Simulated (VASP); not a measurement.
# SnS2: input slips in a band-gap run and what they do

Some runs for the gap of SnS2 get a fault in the input on purpose. Which of them show, and how? The starting structure is a cell with measured lattice constants from the literature and the atomic positions of a computed structure of the Materials Project. The atoms were first relaxed with LDA in that cell, in a run that isn't shown, and the relaxed structure is the one below.

Method: Kohn-Sham DFT with plane waves and PAW; LDA, in VASP 6.6.1.

## Step 1: Set-up

It takes space group P-3m1 (No. 164, trigonal). The conventional cell has a = 3.646 Å, b = 3.646 Å, c = 5.893 Å, α = 90.00°, β = 90.00°, γ = 120.00°. Nearest to Sn lie 6 S at 2.56 Å. Nearest to S lie 3 Sn at 2.56 Å. Farther neighbours and most contacts between anions are not listed.

## Step 2: Reference bands

Contents of INCAR:

```
SYSTEM = SnS2
PREC = Accurate
ENCUT = 350
EDIFF = 1E-06
NELM = 100
ISMEAR = 0
SIGMA = 0.03
LREAL = .FALSE.
ALGO = Normal
GGA = CA
NBANDS = 26
LORBIT = 11
LWAVE = .FALSE.
LCHARG = .FALSE.
KPAR = 4
LASPH = .TRUE.
```

Contents of POSCAR:

```
SnS2
1.0
    3.6455999082      0.0000000000      0.0000000000
   -1.8227999541      3.1571821325      0.0000000000
    0.0000000000      0.0000000000      5.8934000000
Sn S
1 2
Direct
    0.0000000000      0.0000000000      0.0000000000
    0.6666666667      0.3333333333      0.7516123210
    0.3333333333      0.6666666667      0.2483876790
```

Contents of KPOINTS:

```
Automatic mesh
0
Gamma
8 8 4
0 0 0
```

Contents of KPOINTS_OPT:

```
Line mode
10
Line-mode
Reciprocal
  0.00000000   0.00000000   0.00000000 GAMMA
  0.50000000   0.00000000   0.00000000 M

  0.50000000   0.00000000   0.00000000 M
  0.33333333   0.33333333   0.00000000 K

  0.33333333   0.33333333   0.00000000 K
  0.00000000   0.00000000   0.00000000 GAMMA

  0.00000000   0.00000000   0.00000000 GAMMA
  0.00000000   0.00000000   0.50000000 A

  0.00000000   0.00000000   0.50000000 A
  0.50000000   0.00000000   0.50000000 L

  0.50000000   0.00000000   0.50000000 L
  0.33333333   0.33333333   0.50000000 H

  0.33333333   0.33333333   0.50000000 H
  0.00000000   0.00000000   0.50000000 A

  0.50000000   0.00000000   0.50000000 L
  0.50000000   0.00000000   0.00000000 M

  0.33333333   0.33333333   0.00000000 K
  0.33333333   0.33333333   0.50000000 H
```

Potentials, in the order of the species: Sn_d and S (LDA family, release 64).

On the command line:

```sh
$ mpirun -np 4 vasp_std
```

The program printed:

```text
[banner, memory and clock lines left out]
running    4 mpi-ranks, on    1 nodes
 distrk:  each k-point on    1 cores,    4 groups
 distr:  one band on    1 cores,    1 groups

 POSCAR found type information on POSCAR SnS
 POSCAR found :  2 types and       3 ions
 LDA part: xc-table for (Slater(with rela. corr.)+CA(PZ))
 , standard interpolation
 POSCAR, INCAR and KPOINTS ok, starting setup
 FFT: planning ... GRIDC
 FFT: planning ... GRID_SOFT
 FFT: planning ... GRID
 WAVECAR not read
 entering main loop
       N       E                     dE             d eps       ncg     rms          rms(c)
DAV:   1     0.175115702073E+03    0.17512E+03   -0.91569E+03  1988   0.916E+02
DAV:   2     0.589877606764E+01   -0.16922E+03   -0.15863E+03  1978   0.293E+02
DAV:   3    -0.149125329855E+02   -0.20811E+02   -0.20553E+02  2282   0.873E+01
DAV:   4    -0.155697473482E+02   -0.65721E+00   -0.65644E+00  2170   0.167E+01
DAV:   5    -0.155872585773E+02   -0.17511E-01   -0.17508E-01  2608   0.273E+00    0.866E+00
DAV:   6    -0.151124377192E+02    0.47482E+00   -0.72585E-01  2688   0.782E+00    0.603E+00
DAV:   7    -0.150670900845E+02    0.45348E-01   -0.20729E-01  2320   0.236E+00    0.183E+00
DAV:   8    -0.150622004707E+02    0.48896E-02   -0.22231E-02  2546   0.116E+00    0.546E-01
DAV:   9    -0.150618354590E+02    0.36501E-03   -0.18053E-03  2248   0.262E-01    0.170E-01
DAV:  10    -0.150618311689E+02    0.42901E-05   -0.24704E-04  2250   0.833E-02    0.651E-02
DAV:  11    -0.150618322072E+02   -0.10382E-05   -0.18625E-05  2108   0.243E-02    0.135E-02
DAV:  12    -0.150618318083E+02    0.39890E-06   -0.13136E-06  1520   0.704E-03
   1 F= -.15061832E+02 E0= -.15061832E+02  d E =-.121386E-12
 Start KPOINTS_OPT (optional k-point list driver)
k-point batch [1-35\90]
       N       E                     dE             ncg
DAV:   1     0.836572139501E+03   -0.14657E+05     1972
DAV:   2    -0.511356167775E+04   -0.59501E+04     1976
DAV:   3    -0.584555209308E+04   -0.73199E+03     2222
DAV:   4    -0.586924435835E+04   -0.23692E+02     2216
DAV:   5    -0.586986970727E+04   -0.62535E+00     2508
DAV:   6    -0.586988711062E+04   -0.17403E-01     2298
DAV:   7    -0.586988805680E+04   -0.94618E-03     2716
DAV:   8    -0.586988807356E+04   -0.16762E-04     1950
DAV:   9    -0.586988807445E+04   -0.88846E-06     1788
[...]
k-point batch [71-90\90]
       N       E                     dE             ncg
DAV:   1     0.960833475284E+04   -0.15213E+05     1126
DAV:   2     0.617627024769E+04   -0.34321E+04     1162
DAV:   3     0.575840471347E+04   -0.41787E+03     1278
DAV:   4     0.574531897523E+04   -0.13086E+02     1312
DAV:   5     0.574497448395E+04   -0.34449E+00     1400
DAV:   6     0.574496635999E+04   -0.81240E-02     1342
DAV:   7     0.574496585988E+04   -0.50011E-03     1552
DAV:   8     0.574496585636E+04   -0.35160E-05     1134
DAV:   9     0.574496585617E+04   -0.18851E-06      894
```

It took 57 s on 4 MPI ranks of AMD EPYC 7R43, shared host; peak memory 0.56 GiB; 3.3 min of CPU time.

The logs omit lines about the potential files and the build; timing stands in the text.

OUTCAR, selected parts (step 2):

```text
ion  position               nearest neighbor table
   1  0.000  0.000  0.000-   2 2.56   3 2.56   3 2.56   2 2.56   2 2.56   3 2.56
   2  0.667  0.333  0.752-   1 2.56   1 2.56   1 2.56
   3  0.333  0.667  0.248-   1 2.56   1 2.56   1 2.56

  LATTYP: Found a hexagonal cell.
 ALAT       =     3.6455999082
 C/A-ratio  =     1.6165789303

 Subroutine GETGRP returns: Found 12 space group operations
 (whereof 12 operations were pure point group operations)

The static configuration has the point symmetry D_3d.

 Found     35 irreducible k-points:

   k-points           NKPTS =     35   k-points in BZ     NKDIM =     35   number of bands    NBANDS=     26

   dimension x,y,z NGX =    24 NGY =   24 NGZ =   36
   dimension x,y,z NGXF=    48 NGYF=   48 NGZF=   72

   ENCUT  =  350.0 eV  25.72 Ry    5.07 a.u.   5.56  5.56  8.99*2*pi/ulx,y,z

   NELECT =      26.0000    total number of electrons

 k-points in reciprocal lattice and weights: Automatic mesh
   0.00000000  0.00000000  0.00000000       0.004
   0.12500000 -0.00000000  0.00000000       0.023
   0.25000000 -0.00000000  0.00000000       0.023
   0.37500000  0.00000000  0.00000000       0.023
   0.50000000 -0.00000000  0.00000000       0.012
   0.12500000  0.12500000  0.00000000       0.023
   0.25000000  0.12500000  0.00000000       0.047
   0.37500000  0.12500000  0.00000000       0.047
   0.25000000  0.25000000  0.00000000       0.023
[...]
0.25000000  0.25000000  0.50000000       0.023
   0.37500000  0.25000000  0.50000000       0.023

 average (electrostatic) potential at core
       1-101.6123       2 -86.3758       3 -86.3758

 E-fermi :   4.6815

 k-point     1 :       0.0000    0.0000    0.0000
  band No.  band energies     occupation
    ...
      9       3.8770      2.00000
     10       3.8770      2.00000
     11       4.1855      2.00000
     12       4.1855      2.00000
     13       4.5465      2.00000
     14       6.3107      0.00000
     15       7.9978      0.00000
     16       9.8295      0.00000
     17       9.8295      0.00000
     18      13.3792      0.00000
    ...

 k-point     2 :       0.1250   -0.0000    0.0000
  band No.  band energies     occupation
    ...
      9       2.5495      2.00000
     10       3.3458      2.00000
     11       3.5256      2.00000
     12       4.3937      2.00000
     13       4.5344      2.00000
     14       7.1465      0.00000
     15       8.7069      0.00000
     16       9.5857      0.00000
     17      10.1477      0.00000
     18      12.7952      0.00000
    ...

 k-point     3 :       0.2500   -0.0000    0.0000
  band No.  band energies     occupation
    ...
      9       1.0158      2.00000
     10       2.3235      2.00000
     11       2.6399      2.00000
     12       4.3590      2.00000
     13       4.4012      2.00000
     14       7.0330      0.00000
     15       9.0595      0.00000
     16      10.5973      0.00000
     17      10.7137      0.00000
     18      11.6262      0.00000
    ...

  Total       -0.4792286     -0.4792286     -0.3828789      0.0000000      0.0000000      0.0000000
  in kB      -11.3192784    -11.3192784     -9.0435185      0.0000000      0.0000000      0.0000000
  external PRESSURE =     -10.5606917 kB  Pullay stress =       0.0000000 kB

  energy-cutoff  :      350.00
  volume of cell :       67.83
      direct lattice vectors                 reciprocal lattice vectors
     3.645599908  0.000000000  0.000000000     0.274303277  0.158369071  0.000000000
    -1.822799954  3.157182133  0.000000000     0.000000000  0.316738141  0.000000000
     0.000000000  0.000000000  5.893400000     0.000000000  0.000000000  0.169681338

 POSITION                                       TOTAL-FORCE (eV/Angst)
 -----------------------------------------------------------------------------------
      0.00000      0.00000      0.00000         0.000000      0.000000      0.000000
      1.82280      1.05239      4.42955         0.000000     -0.000000     -0.016258
     -0.00000      2.10479      1.46385        -0.000000      0.000000      0.016258
 -----------------------------------------------------------------------------------
    total drift:                                0.000000      0.000000     -0.000000

  FREE ENERGIE OF THE ION-ELECTRON SYSTEM (eV)
  ---------------------------------------------------
  free  energy   TOTEN  =       -15.0618318083 eV

  energy  without entropy=      -15.0618318083  energy(sigma->0) =      -15.06183181

 total charge
# of ion       s       p       d       tot
------------------------------------------
    1        1.039   1.081  10.147  12.267
    2        1.365   2.320   0.000   3.685
    3        1.365   2.320   0.000   3.685
--------------------------------------------------
tot          3.770   5.720  10.147  19.637

[... 3 further parts left out ...]
```

Spin-orbit coupling is off here; with elements this heavy it can split and shift levels by tenths of an eV.

The reference gap is 1.274 eV.

## Step 3: Bands with a k mesh far too coarse and no band path

A slip made on purpose: a k mesh far too coarse and no band path. Against step 2 the input has a 3×3×3 mesh and no band path (also changed: NELM, NBANDS, KPAR and NCORE).

Contents of INCAR:

```
SYSTEM = SnS2
PREC = Accurate
ENCUT = 350
EDIFF = 1E-06
NELM = 60
ISMEAR = 0
SIGMA = 0.03
LREAL = .FALSE.
ALGO = Normal
GGA = CA
NBANDS = 19
LORBIT = 11
LWAVE = .FALSE.
LCHARG = .FALSE.
KPAR = 2
NCORE = 2
LASPH = .TRUE.
```

POSCAR is that of step 2.

Contents of KPOINTS:

```
Automatic mesh
0
Gamma
3 3 3
0 0 0
```

On the command line:

```sh
$ mpirun -np 4 vasp_std
```

The program printed:

```text
[banner, memory and clock lines left out]
running    4 mpi-ranks, on    1 nodes
[...]
LDA part: xc-table for (Slater(with rela. corr.)+CA(PZ))
 , standard interpolation
 POSCAR, INCAR and KPOINTS ok, starting setup
[...]
entering main loop
       N       E                     dE             d eps       ncg     rms          rms(c)
DAV:   1     0.185044447394E+03    0.18504E+03   -0.10192E+04   272   0.128E+03
DAV:   2     0.506023782751E+01   -0.17998E+03   -0.17535E+03   280   0.361E+02
DAV:   3    -0.147164455024E+02   -0.19777E+02   -0.19540E+02   347   0.108E+02
DAV:   4    -0.152968251430E+02   -0.58038E+00   -0.57974E+00   345   0.199E+01
[...]
DAV:  10    -0.147152996452E+02    0.41051E-05   -0.34602E-04   345   0.127E-01    0.666E-02
DAV:  11    -0.147153039638E+02   -0.43185E-05   -0.25342E-05   301   0.339E-02    0.163E-02
DAV:  12    -0.147153036804E+02    0.28332E-06   -0.17184E-06   233   0.978E-03
   1 F= -.14715304E+02 E0= -.14715304E+02  d E =-.153344E-13
```

Run time: 6 s. Hardware: 4 MPI ranks; peak memory 0.39 GiB.

From OUTCAR (step 3):

```text
  Total        0.5648842      0.5648842     -0.9421012      0.0000000      0.0000000      0.0000000
  in kB       13.3424448     13.3424448    -22.2522317      0.0000000      0.0000000      0.0000000
  external PRESSURE =       1.4775526 kB  Pullay stress =       0.0000000 kB

 POSITION                                       TOTAL-FORCE (eV/Angst)
 -----------------------------------------------------------------------------------
      0.00000      0.00000      0.00000         0.000000      0.000000      0.000000
      1.82280      1.05239      4.42955         0.000000      0.000000      0.118706
     -0.00000      2.10479      1.46385        -0.000000     -0.000000     -0.118706
 -----------------------------------------------------------------------------------
    total drift:                                0.000000      0.000000     -0.000000

  FREE ENERGIE OF THE ION-ELECTRON SYSTEM (eV)
  ---------------------------------------------------
  free  energy   TOTEN  =       -14.7153036804 eV

  energy  without entropy=      -14.7153036804  energy(sigma->0) =      -14.71530368

[... 1 part as in an earlier step ...]

[... 2 further parts left out ...]
[key lines of the parts left out:]
E-fermi :   4.7533
```

With a k mesh far too coarse and no band path the gap is 1.538 eV, +0.264 eV from the reference, read on the mesh alone.

## Step 4: Bands with too few electronic steps

A slip made on purpose: too few electronic steps. Against step 2 the input has NELM = 4.

Contents of INCAR:

```
SYSTEM = SnS2
PREC = Accurate
ENCUT = 350
EDIFF = 1E-06
NELM = 4
ISMEAR = 0
SIGMA = 0.03
LREAL = .FALSE.
ALGO = Normal
GGA = CA
NBANDS = 26
LORBIT = 11
LWAVE = .FALSE.
LCHARG = .FALSE.
KPAR = 4
LASPH = .TRUE.
```

POSCAR is that of step 3.

Contents of KPOINTS:

```
Automatic mesh
0
Gamma
8 8 4
0 0 0
```

KPOINTS_OPT is that of step 2.

On the command line:

```sh
$ mpirun -np 4 vasp_std
```

The program printed:

```text
[... set-up lines as in an earlier step ...]
 entering main loop
       N       E                     dE             d eps       ncg     rms          rms(c)
[... 4 cycles as in an earlier step ...]
 -----------------------------------------------------------------------------
|                                                                             |
|           W    W    AA    RRRRR   N    N  II  N    N   GGGG   !!!           |
|           W    W   A  A   R    R  NN   N  II  NN   N  G    G  !!!           |
|           W    W  A    A  R    R  N N  N  II  N N  N  G       !!!           |
|           W WW W  AAAAAA  RRRRR   N  N N  II  N  N N  G  GGG   !            |
|           WW  WW  A    A  R   R   N   NN  II  N   NN  G    G                |
|           W    W  A    A  R    R  N    N  II  N    N   GGGG   !!!           |
|                                                                             |
|     The electronic self-consistency was not achieved in the given           |
|     number of steps (NELM). The forces and other quantities evaluated       |
|     might not be reliable so examine the results carefully. If you find     |
|     spurious results, we suggest increasing NELM, if you were close to      |
|     convergence or switching to a different ALGO or adjusting the           |
|     density mixing parameters otherwise.                                    |
|                                                                             |
 -----------------------------------------------------------------------------

   1 F= -.15569747E+02 E0= -.15569747E+02  d E =-.819136E-29
 Start KPOINTS_OPT (optional k-point list driver)
k-point batch [1-35\90]
       N       E                     dE             ncg
DAV:   1     0.851444393706E+03   -0.14642E+05     1964
DAV:   2    -0.510598202245E+04   -0.59574E+04     1960
DAV:   3    -0.583797981681E+04   -0.73200E+03     2232
DAV:   4    -0.586157169674E+04   -0.23592E+02     2216
[...]
k-point batch [71-90\90]
       N       E                     dE             ncg
DAV:   1     0.960823888275E+04   -0.15213E+05     1126
DAV:   2     0.618070189151E+04   -0.34275E+04     1154
DAV:   3     0.576426507378E+04   -0.41644E+03     1292
DAV:   4     0.575128975938E+04   -0.12975E+02     1312
```

It took 27 s on 4 MPI ranks; peak memory 0.53 GiB.

OUTCAR, selected parts (step 4):

```text
  Total       -4.7471187     -4.7471187     -8.1368426      0.0000000      0.0000000      0.0000000
  in kB     -112.1259444   -112.1259444   -192.1905101      0.0000000      0.0000000      0.0000000
  external PRESSURE =    -138.8141330 kB  Pullay stress =       0.0000000 kB

 POSITION                                       TOTAL-FORCE (eV/Angst)
 -----------------------------------------------------------------------------------
      0.00000      0.00000      0.00000         0.000000      0.000000      0.000000
      1.82280      1.05239      4.42955         0.000000     -0.000000      0.209316
     -0.00000      2.10479      1.46385        -0.000000      0.000000     -0.209316
 -----------------------------------------------------------------------------------
    total drift:                               -0.000000      0.000000     -0.000000

  FREE ENERGIE OF THE ION-ELECTRON SYSTEM (eV)
  ---------------------------------------------------
  free  energy   TOTEN  =       -15.5697473482 eV

  energy  without entropy=      -15.5697473482  energy(sigma->0) =      -15.56974735

[... 2 parts as in an earlier step ...]

[... 1 further part left out ...]
[key lines of the parts left out:]
E-fermi :   4.1476
```

The electronic loop didn't reach EDIFF within its 4 cycles (NELM).

## Step 5: Bands with a wide metal-type smearing

A slip made on purpose: a wide metal-type smearing. Against step 2 the input has ISMEAR = 1 and SIGMA = 1 (also changed: NELM).

Edit INCAR of step 4 so:

```diff
@@ -4,5 +4,5 @@
 EDIFF = 1E-06
-NELM = 4
-ISMEAR = 0
-SIGMA = 0.03
+NELM = 60
+ISMEAR = 1
+SIGMA = 1
 LREAL = .FALSE.
```

POSCAR is that of step 4.

KPOINTS is that of step 4.

KPOINTS_OPT is that of step 4.

On the command line:

```sh
$ mpirun -np 4 vasp_std
```

The program printed:

```text
[... set-up lines as in an earlier step ...]
 entering main loop
       N       E                     dE             d eps       ncg     rms          rms(c)
DAV:   1     0.175117593893E+03    0.17512E+03   -0.91569E+03  1988   0.916E+02
DAV:   2     0.595454489115E+01   -0.16916E+03   -0.15857E+03  1978   0.293E+02
DAV:   3    -0.148150678450E+02   -0.20770E+02   -0.20531E+02  2282   0.873E+01
DAV:   4    -0.154720242520E+02   -0.65696E+00   -0.65614E+00  2170   0.167E+01
[...]
DAV:  10    -0.149621540891E+02    0.55430E-05   -0.24357E-04  2232   0.827E-02    0.674E-02
DAV:  11    -0.149621549516E+02   -0.86246E-06   -0.19340E-05  2108   0.247E-02    0.135E-02
DAV:  12    -0.149621544798E+02    0.47177E-06   -0.14105E-06  1532   0.714E-03
   1 F= -.14962154E+02 E0= -.15036977E+02  d E =0.224468E+00
 Start KPOINTS_OPT (optional k-point list driver)
k-point batch [1-35\90]
       N       E                     dE             ncg
DAV:   1     0.831229295830E+03   -0.14663E+05     1972
DAV:   2    -0.511939432347E+04   -0.59506E+04     1976
DAV:   3    -0.585156136630E+04   -0.73217E+03     2222
DAV:   4    -0.587526238668E+04   -0.23701E+02     2216
DAV:   5    -0.587588749394E+04   -0.62511E+00     2508
DAV:   6    -0.587590524738E+04   -0.17753E-01     2306
DAV:   7    -0.587590617578E+04   -0.92840E-03     2708
DAV:   8    -0.587590619252E+04   -0.16737E-04     1950
DAV:   9    -0.587590619342E+04   -0.90268E-06     1788
[...]
k-point batch [71-90\90]
       N       E                     dE             ncg
DAV:   1     0.960553803303E+04   -0.15216E+05     1126
DAV:   2     0.617294095682E+04   -0.34326E+04     1162
DAV:   3     0.575493121617E+04   -0.41801E+03     1278
DAV:   4     0.574183839877E+04   -0.13093E+02     1312
DAV:   5     0.574149386794E+04   -0.34453E+00     1400
DAV:   6     0.574148574718E+04   -0.81208E-02     1342
DAV:   7     0.574148524746E+04   -0.49972E-03     1552
DAV:   8     0.574148524394E+04   -0.35147E-05     1134
DAV:   9     0.574148524376E+04   -0.18957E-06      894
```

Run time: 47 s. Hardware: 4 MPI ranks; peak memory 0.53 GiB.

(Part 1 of 2 ends here.)

[Lines on the potential files, build, host, timing and source positions are cut from VASP's logs without a mark.]

[Logs are printed without paths, hosts, clocks, repeated set-up lines and the standing remarks that a program may print on its own settings, such as how far it seeks lower states.]

[Hosts, paths, dates, database ids (printed as entryN), source tags and the programs' standing remarks are cut or masked in the printed files.]
